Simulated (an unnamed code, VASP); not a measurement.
# Cross-check of SiNi between VASP and the unnamed code, part 2 of 2

Aim: how closely do two programs agree when they are given the same cell, functional and k mesh?

VASP 6.6.1 and the unnamed code.

So far: The starting structure; VASP: relaxation of cell and atoms, PBE.

### Step 3. The unnamed code: relaxation of cell and atoms, PBE

Level of this step: the unnamed code beside VASP: Kohn-Sham DFT, plane waves, PBE (unnamed code).

The unnamed code runs on its default PAW (the set named soft_2) files.

The same cell, functional, mesh and smearing now go to the unnamed code, which takes its cutoff from its data sets.

input.yaml reads:

```yaml
crystal:
  lattice:
    - [3.02662, 0.0, 0.0]
    - [0.0, 3.2735, 0.0]
    - [0.0, 0.0, 4.69776]
  atoms:
    - { symbol: Si, position: [0.5, 0.5, 0.8423] }
    - { symbol: Si, position: [0.0, 0.0, 0.1577] }
    - { symbol: Ni, position: [0.5, 0.5, 0.34422], spin: 1.0 }
    - { symbol: Ni, position: [0.0, 0.0, 0.65578], spin: 1.0 }
hamiltonian:
  xc: pbe
  pseudopotentials: { kind: paw }
magnetization:
  spin_polarized: true
kpoints:
  mp_grid: { grid: [9, 8, 6] }
scf:
  occupations: { method: fermi_dirac, width: 0.05 }
relax:
  f_tol: 0.01
  max_steps: 60
  cell: { stress_tol: 0.05 }
output:
  forces: true
  stress: true
```

Run with:

```
$ dft run input.yaml --threads 4 --pin off --max-ram 9216MiB --backend cpu --events-out ev --progress --plain --runs-dir out
```

Numbers of over 12 decimals in the logs are rounded to 6 here.

Log:

```text
Engine: dft, aarch64-unknown-linux-gnu
Pseudopotentials: kind: paw
Pseudopotential: Si, paw, valence charge 4, recommended cutoff 420 eV (normal), Si.paw
Pseudopotential: Ni, paw, valence charge 18, recommended cutoff 420 eV (normal), Ni.paw
Functional definition: PBE
  parameter kappa = 0.804
  parameter beta = 0.066725
  exchange = pbe_x(kappa = kappa, mu = beta*pi^2/3)
  correlation = pbe_c(beta = beta)
Crystal: 4 atoms, lattice volume = 46.544 Å³
Basis set: ecut = 420 eV, 915 PW (Γ), exchange–correlation on 48×48×64 points (8 copies of the dense FFT grid, shifted against one another)
Bands: 28, of which v1, the nominal top of the filled ones, is band 22 counted from 1 (21 counted from 0)
Symmetry: 8 space group operations
Space group: Pmmn (ITA 59), of the structure as read, at distance tolerance 3.6e-5 Å
Magnetic group: BNS 59.405 (UNI 503), of the structure as read, at distance tolerance 3.6e-5 Å
k-points: 100 of 432
Non-local potential: Si, projectors of the file, l = 0: 2, l = 1: 2, l = 2: 2
Non-local potential: Ni, projectors of the file, l = 0: 3, l = 1: 2, l = 2: 3, l = 3: 1
PAW form: soft (Blöchl's): semilocal exchange-correlation on the pseudo side does not see the compensation charge
PAW one-centre angular grid: Si, 110 points (default); XC on 64 Gauss nodes
PAW one-centre angular grid: Ni, 590 points (default); XC on 64 Gauss nodes
Initial density: superposition of atomic densities (chi_scale 0.1, normalization cell)
Starting moments: Σ|m| = 2 μB on 2 of 4 sites
Initial wavefunctions: pseudopotential atomic-orbital guess
Functional: x = pbe(κ = 0.804, μ = 0.219515), c = pbe(β = 0.066725)
iter 1 solved again at ethr=2.82e-3 eV; its pass at ethr=3.10e-3 eV (dr2=1.24e0 eV) is discarded
SCF iter   1: F=—  HF=-12949.360941 eV  |F-HF|=—  |Δ(HF+E_count)|=         —  Δρ=7.42e-2 (↑7.42e-2 ↓3.15e-2)  dr2=1.26e0  dr2_m=9.02e-1  M=0.608 μB ∫|m|=1.201 μB  β_m=0.30  ethr=2.82e-3  ⟨swp⟩=1.0  Hψ=28988  notcnv=0
Mixer restart at iter 1: flushing history
preconditioner: auto → Kerker (q_TF=auto, 2.703 Å⁻¹)  [metal: Δε(μ)=0.013 eV  Ē_g=7.682 eV  σ=0.050 eV  W_gap=0.06  n_scr=16 (ndim 8)  ℏωp=28.8 eV  f_vac=0.000  D(μ)=2.06/eV (n_scr^D=20)]
spin=Collinear: Kerker preconditioning applied to the charge; magnetization (m = ρ↑ − ρ↓) channel mixes plain (no charge-response kernel on spin).
SCF iter   2: F=—  HF=-12949.406519 eV  |F-HF|=—  |Δ(HF+E_count)|=   4.56e-2  Δρ=6.32e-2 (↑3.20e-2 ↓6.32e-2)  dr2=7.25e-1  dr2_m=8.51e-1  M=0.400 μB ∫|m|=0.955 μB  β_m=0.45  ethr=2.82e-3  ⟨swp⟩=2.0  Hψ=8679  notcnv=0
SCF iter   3: F=—  HF=-12951.248418 eV  |F-HF|=—  |Δ(HF+E_count)|=    1.84e0  Δρ=4.96e-2 (↑2.54e-2 ↓4.96e-2)  dr2=5.63e-1  dr2_m=5.44e-1  M=0.299 μB ∫|m|=0.733 μB  β_m=0.17  ethr=1.65e-3  ⟨swp⟩=2.6  Hψ=10024  notcnv=0  defer=195
SCF iter   4: F=—  HF=-12952.091316 eV  |F-HF|=—  |Δ(HF+E_count)|=   8.43e-1  Δρ=3.26e-2 (↑2.52e-2 ↓3.26e-2)  dr2=2.30e-1  dr2_m=3.23e-1  M=0.272 μB ∫|m|=0.586 μB  β_m=0.48  ethr=1.28e-3  ⟨swp⟩=2.3  Hψ=8043  notcnv=0  defer=195
SCF iter   5: F=—  HF=-12952.894627 eV  |F-HF|=—  |Δ(HF+E_count)|=         —  Δρ=1.88e-2 (↑1.88e-2 ↓4.47e-3)  dr2=6.10e-2  dr2_m=5.14e-2  M=0.019 μB ∫|m|=0.064 μB  β_m=0.57  ethr=5.22e-4  ⟨swp⟩=3.0  Hψ=11886  notcnv=0  defer=184
Mixer restart at iter 5: flushing history
SCF iter   6: F=—  HF=-12952.889143 eV  |F-HF|=—  |Δ(HF+E_count)|=   5.48e-3  Δρ=9.40e-3 (↑2.47e-3 ↓9.40e-3)  dr2=2.31e-2  dr2_m=1.37e-2  M=0.011 μB ∫|m|=0.038 μB  β_m=0.63  ethr=1.39e-4  ⟨swp⟩=2.7  Hψ=10792  notcnv=0  defer=185
SCF iter   7: F=—  HF=-12952.893734 eV  |F-HF|=—  |Δ(HF+E_count)|=   4.59e-3  Δρ=1.05e-2 (↑1.05e-2 ↓4.96e-3)  dr2=6.13e-2  dr2_m=3.45e-3  M=0.005 μB ∫|m|=0.022 μB  β_m=0.54  ethr=5.24e-5  ⟨swp⟩=2.4  Hψ=11448  notcnv=0  defer=180
SCF iter   8: F=—  HF=-12952.880275 eV  |F-HF|=—  |Δ(HF+E_count)|=   1.35e-2  Δρ=5.16e-4 (↑3.77e-4 ↓5.16e-4)  dr2=2.73e-4  dr2_m=1.22e-5  M=0.000 μB ∫|m|=0.005 μB  β_m=0.77  ethr=5.24e-5  ⟨swp⟩=2.5  Hψ=11299  notcnv=0  defer=172
SCF iter   9: F=—  HF=-12952.880370 eV  |F-HF|=—  |Δ(HF+E_count)|=   9.48e-5  Δρ=5.47e-4 (↑4.44e-4 ↓5.47e-4)  dr2=3.45e-4  dr2_m=1.40e-6  M=0.000 μB ∫|m|=0.001 μB  β_m=0.88  ethr=6.20e-7  ⟨swp⟩=2.0  Hψ=8019  notcnv=0  defer=172
SCF iter  10: F=—  HF=-12952.880306 eV  |F-HF|=—  |Δ(HF+E_count)|=   6.34e-5  Δρ=3.64e-5 (↑3.64e-5 ↓2.05e-5)  dr2=1.84e-6  dr2_m=5.94e-8  M=0.000 μB ∫|m|=0.000 μB  β_m=0.94  ethr=6.20e-7  ⟨swp⟩=2.1  Hψ=7389  notcnv=0  defer=172
SCF iter  11: F=—  HF=-12952.880322 eV  |F-HF|=—  |Δ(HF+E_count)|=   1.52e-5  Δρ=4.93e-5 (↑4.73e-5 ↓4.93e-5)  dr2=2.95e-6  dr2_m=9.30e-10  M=0.000 μB ∫|m|=0.000 μB  β_m=0.94  ethr=4.19e-9  ⟨swp⟩=2.2  Hψ=8274  notcnv=0  defer=172
SCF iter  12: F=—  HF=-12952.880322 eV  |F-HF|=—  |Δ(HF+E_count)|=   1.24e-7  Δρ=6.47e-6 (↑4.23e-6 ↓6.47e-6)  dr2=4.76e-8  dr2_m=8.07e-10  M=-0.000 μB ∫|m|=0.000 μB  β_m=0.97  ethr=4.19e-9  ⟨swp⟩=2.0  Hψ=7682  notcnv=0  defer=172
SCF iter  13: F=—  HF=-12952.880322 eV  |F-HF|=—  |Δ(HF+E_count)|=   7.75e-9  Δρ=1.38e-6 (↑1.38e-6 ↓1.10e-6)  dr2=2.14e-9  dr2_m=1.11e-11  M=-0.000 μB ∫|m|=0.000 μB  β_m=0.98  ethr=1.08e-10  ⟨swp⟩=2.0  Hψ=8239  notcnv=0  defer=172
SCF iter  14: F=-12952.880322 eV  HF=-12952.880322 eV  |F-HF|=3.94e-9  |Δ(HF+E_count)|=   1.28e-9  Δρ=1.72e-6 (↑1.72e-6 ↓1.70e-6)  dr2=4.42e-9  dr2_m=1.20e-13  M=-0.000 μB ∫|m|=0.000 μB  ethr=4.86e-12  ⟨swp⟩=1.8  Hψ=14165  notcnv=0
WARN: the starting moments were not kept: the SCF closed with an absolute magnetisation of 6.4e-7 μB, where they sum to 2 μB in size (2 sites). That is at most 0.1 of that sum. Measured as dr2_m measures the in/out step, that magnetisation stands 1.1e-13 eV from none, at or under the dr2_threshold of 1.0e-7 eV: it is no larger than a step whose dr2_m would equal this threshold. The system may hold no moment; this SCF [...]
SCF 1 converged in 14 iterations: F = -12952.880322 eV  dr2 = 4.42e-9
  greatest PAW one-centre occupation: 1.001 electrons in one spin orbital (limit 2), on the Ni atom at site 3 (counted from 0), in its partial waves of l = 1
relax step   1: F+E_penalty+E_count = -12952.88032162 eV  Δ(F+E_penalty+E_count) = +0.000e0 eV  max|allowed force component| = 1.192e-1 eV/Å  Δτ_max = 0.0000 Å  P = +1.175 GPa  Ω = 46.544 Å³  (14 SCF iters, dr2 threshold 1.00e-7 eV, accepted)
[...]
relax step   2: F+E_penalty+E_count = -12952.88376211 eV  Δ(F+E_penalty+E_count) = -3.440e-3 eV  max|allowed force component| = 7.073e-2 eV/Å  Δτ_max = 0.0038 Å  P = +0.489 GPa  Ω = 46.721 Å³  energy of the carried Pulay correction = -5.295e-5 eV  (8 SCF iters, dr2 threshold 4.00e-7 eV, accepted)
[...]
relax step   3: F+E_penalty+E_count = -12952.88508781 eV  Δ(F+E_penalty+E_count) = -1.326e-3 eV  max|allowed force component| = 2.829e-2 eV/Å  Δτ_max = 0.0054 Å  P = -0.144 GPa  Ω = 46.838 Å³  energy of the carried Pulay correction = -8.786e-5 eV  (8 SCF iters, dr2 threshold 4.00e-7 eV, accepted)
[...]
relax step   4: F+E_penalty+E_count = -12952.88552646 eV  Δ(F+E_penalty+E_count) = -4.387e-4 eV  max|allowed force component| = 3.685e-3 eV/Å  Δτ_max = 0.0012 Å  P = +0.002 GPa  Ω = 46.823 Å³  energy of the carried Pulay correction = -8.360e-5 eV  (7 SCF iters, dr2 threshold 4.00e-7 eV, accepted)
[...]
relax step   5: F+E_penalty+E_count = -12952.88553328 eV  Δ(F+E_penalty+E_count) = -6.819e-6 eV  max|allowed force component| = 3.224e-3 eV/Å  Δτ_max = 0.0004 Å  P = -0.027 GPa  Ω = 46.824 Å³  energy of the carried Pulay correction = -8.394e-5 eV  (7 SCF iters, dr2 threshold 1.77e-8 eV, accepted)
[...]
relax step   6: F+E_penalty+E_count = -12952.88553804 eV  Δ(F+E_penalty+E_count) = -4.757e-6 eV  max|allowed force component| = 3.402e-4 eV/Å  Δτ_max = 0.0002 Å  P = -0.003 GPa  Ω = 46.822 Å³  energy of the carried Pulay correction = -8.333e-5 eV  (7 SCF iters, dr2 threshold 1.93e-8 eV, accepted)
[...]
relax step   7: F+E_penalty+E_count = -12952.88563138 eV  Δ(F+E_penalty+E_count) = -9.334e-5 eV  max|allowed force component| = 4.022e-4 eV/Å  Δτ_max = 0.0000 Å  P = -0.001 GPa  Ω = 46.822 Å³  stress off target by 4.53e-3 GPa  SCF on the basis re-selected at this cell (its energy is not comparable with the rows above)  (9 SCF iters)
basis re-selected at this cell: Δ(F+E_penalty+E_count) = -9.334e-5 eV, ΔP = +0.002 GPa vs the last step (what re-selecting the basis moved, of the pressure what is left beyond the Pulay correction that the steps carried, after the strain that the cell walked since its last selection, with what the two solves' SCF thresholds leave and, on support functions, any second-order correction that the steps lacked; it is no m [...]
SCF converged after 9 iterations
Magnetization: 0.0000 μB (22.0000 up, 22.0000 down)
Absolute magnetization: 0.0000 μB (∫|ρ↑−ρ↓|, with the PAW one-centre terms)
Spin contamination: 0.0000 ħ² per cell (⟨S²⟩ above its minimum at these occupations)
Per-site moments (μB) at R_I (Å): [(-8.688461013022823e-12, 0.969839), (-8.688383912995988e-12, 0.969839), (1.7843723181212028e-10, 0.969839), (1.78437230088267e-10, 0.969839)]
Free energy (F): -12952.885631 eV
Harris-Foulkes:  -12952.885631 eV  (|F-HF|=0.00e0)
Internal energy: -12952.877307 eV  (E = F + TS)
E sigma→0 (E₀):  -12952.881469 eV
Entropy (-TS):   -0.008324 eV (-2.081 meV/atom)
Fermi energy:    15.634937 eV
--- Per-component energies (eV) ---
  E_band       = -616.085869
  E_kinetic    = 656.403556
  E_local      = -8951.299330  (includes V_loc(G=0)·N_el)
  E_nonlocal   = 1321.613646
  E_hartree    = 3868.072849
  E_xc         = -284.589379
  E_vxc        = -318.510835  (∫ρ·V_xc dr)
  E_paw        = -4287.303201  (= ΣΔE_a)
  E_vpaw       = -1060.439656  (= ΣTr[D̂ρ^β])
  E_aug_tail   = 0.001214  (compensation charges beyond the density's cutoff)
  E_ewald      = -5275.776662
  E_smearing   = -0.008324  (= −TS)
  E_closure    = -0.000000  (closes the sum)
  Σ components = -12952.885631   (vs F -12952.885631, Δ=0.00e0)
--- Forces (eV/Å), atoms counted from 1 ---
  atom   1  Si    -0.00000000    -0.00000000     0.00026856
  atom   2  Si     0.00000000     0.00000000    -0.00026856
  atom   3  Ni    -0.00000000     0.00000000    -0.00040218
  atom   4  Ni     0.00000000     0.00000000     0.00040218
  max |Σ_I F_I| component: 1.63e-19 eV/Å
--- Stress (GPa, compression-positive) ---
       -0.004529       0.000000       0.000000
        0.000000       0.003823       0.000000
        0.000000       0.000000      -0.003192
  P = ⅓ Tr σ = -0.0013 GPa (-0.013 kbar)
--- Relaxed structure (6 steps of the walk, 6 accepted, 1 SCFs on fresh bases) ---
  F+E_penalty+E_count = -12952.88563138 eV   max|allowed force component| = 4.022e-4 eV/Å   (the final SCF, on the basis selected at the relaxed cell)
  cell:  # Å, volume = 46.8224 Å³
    - [2.997637, 0, 0]
    - [0, 3.319027, 0]
    - [0, 0, 4.706129]
  atoms:
    - { symbol: Si, position: [0.500000, 0.500000, 0.842620] }
    - { symbol: Si, position: [0, 0, 0.157380] }
    - { symbol: Ni, position: [0.500000, 0.500000, 0.342207] }
    - { symbol: Ni, position: [0, 0, 0.657793] }
```

Run time: 51 s. Hardware: 4 threads of Arm Neoverse N1, shared host; peak memory 0.51 GiB; 3.2 min of CPU time.

### Step 4. Differences

Known differences besides the potentials themselves: both relaxations stop at a tolerance, which leaves soft axes loose, and VASP keeps its plane-wave basis; the data sets hold 44 valence electrons in the unnamed code (default PAW (the set named soft_2) files) and 28 in VASP; the cutoff is 420 eV in the unnamed code and 520 eV in VASP; the unnamed code adds a Pulay correction to the stress that steers its cell, VASP none. Total energies have different zeros and are not compared.

Both answers:

| quantity | unnamed code | VASP | difference |
| --- | --- | --- | --- |
| volume (Å³) | 46.82 | 46.85 | -0.06 % |
| edge a after relaxation, in the typed setting (Å) | 2.998 | 2.995 | +0.09 % |
| edge b after relaxation, in the typed setting (Å) | 3.319 | 3.320 | -0.03 % |
| edge c after relaxation, in the typed setting (Å) | 4.706 | 4.712 | -0.12 % |

The walks stopped with 0.00 GPa left in the unnamed code and -0.07 GPa in VASP; each walk ends within a tolerance, so the volume difference is uncertain by about these residues over the bulk modulus, most in soft cells.

### Step 5. Summary of results

```yaml
difference_in_edge_c_after_relaxation_in_the_typed_setting_relaxation_of_cell_and_atoms_pbe: -0.12 %
```

The difference in edge c after relaxation, in the typed setting is -0.12 % (relaxation of cell and atoms, PBE), within the 1.2 % picked in this series as the mark of a large difference, as far as the stopping tolerances let one tell. Such differences can come from data sets, numerical settings and the points named under the comparisons, not from the functional's error against experiment.

[Lines on the potential files, build, host, timing and source positions are cut from VASP's logs without a mark.]

[Logs are printed without paths, hosts, clocks, repeated set-up lines and the standing remarks that a program may print on its own settings, such as how far it seeks lower states.]

[Hosts, paths, dates, database ids (printed as entryN), source tags and the programs' standing remarks are cut or masked in the printed files.]
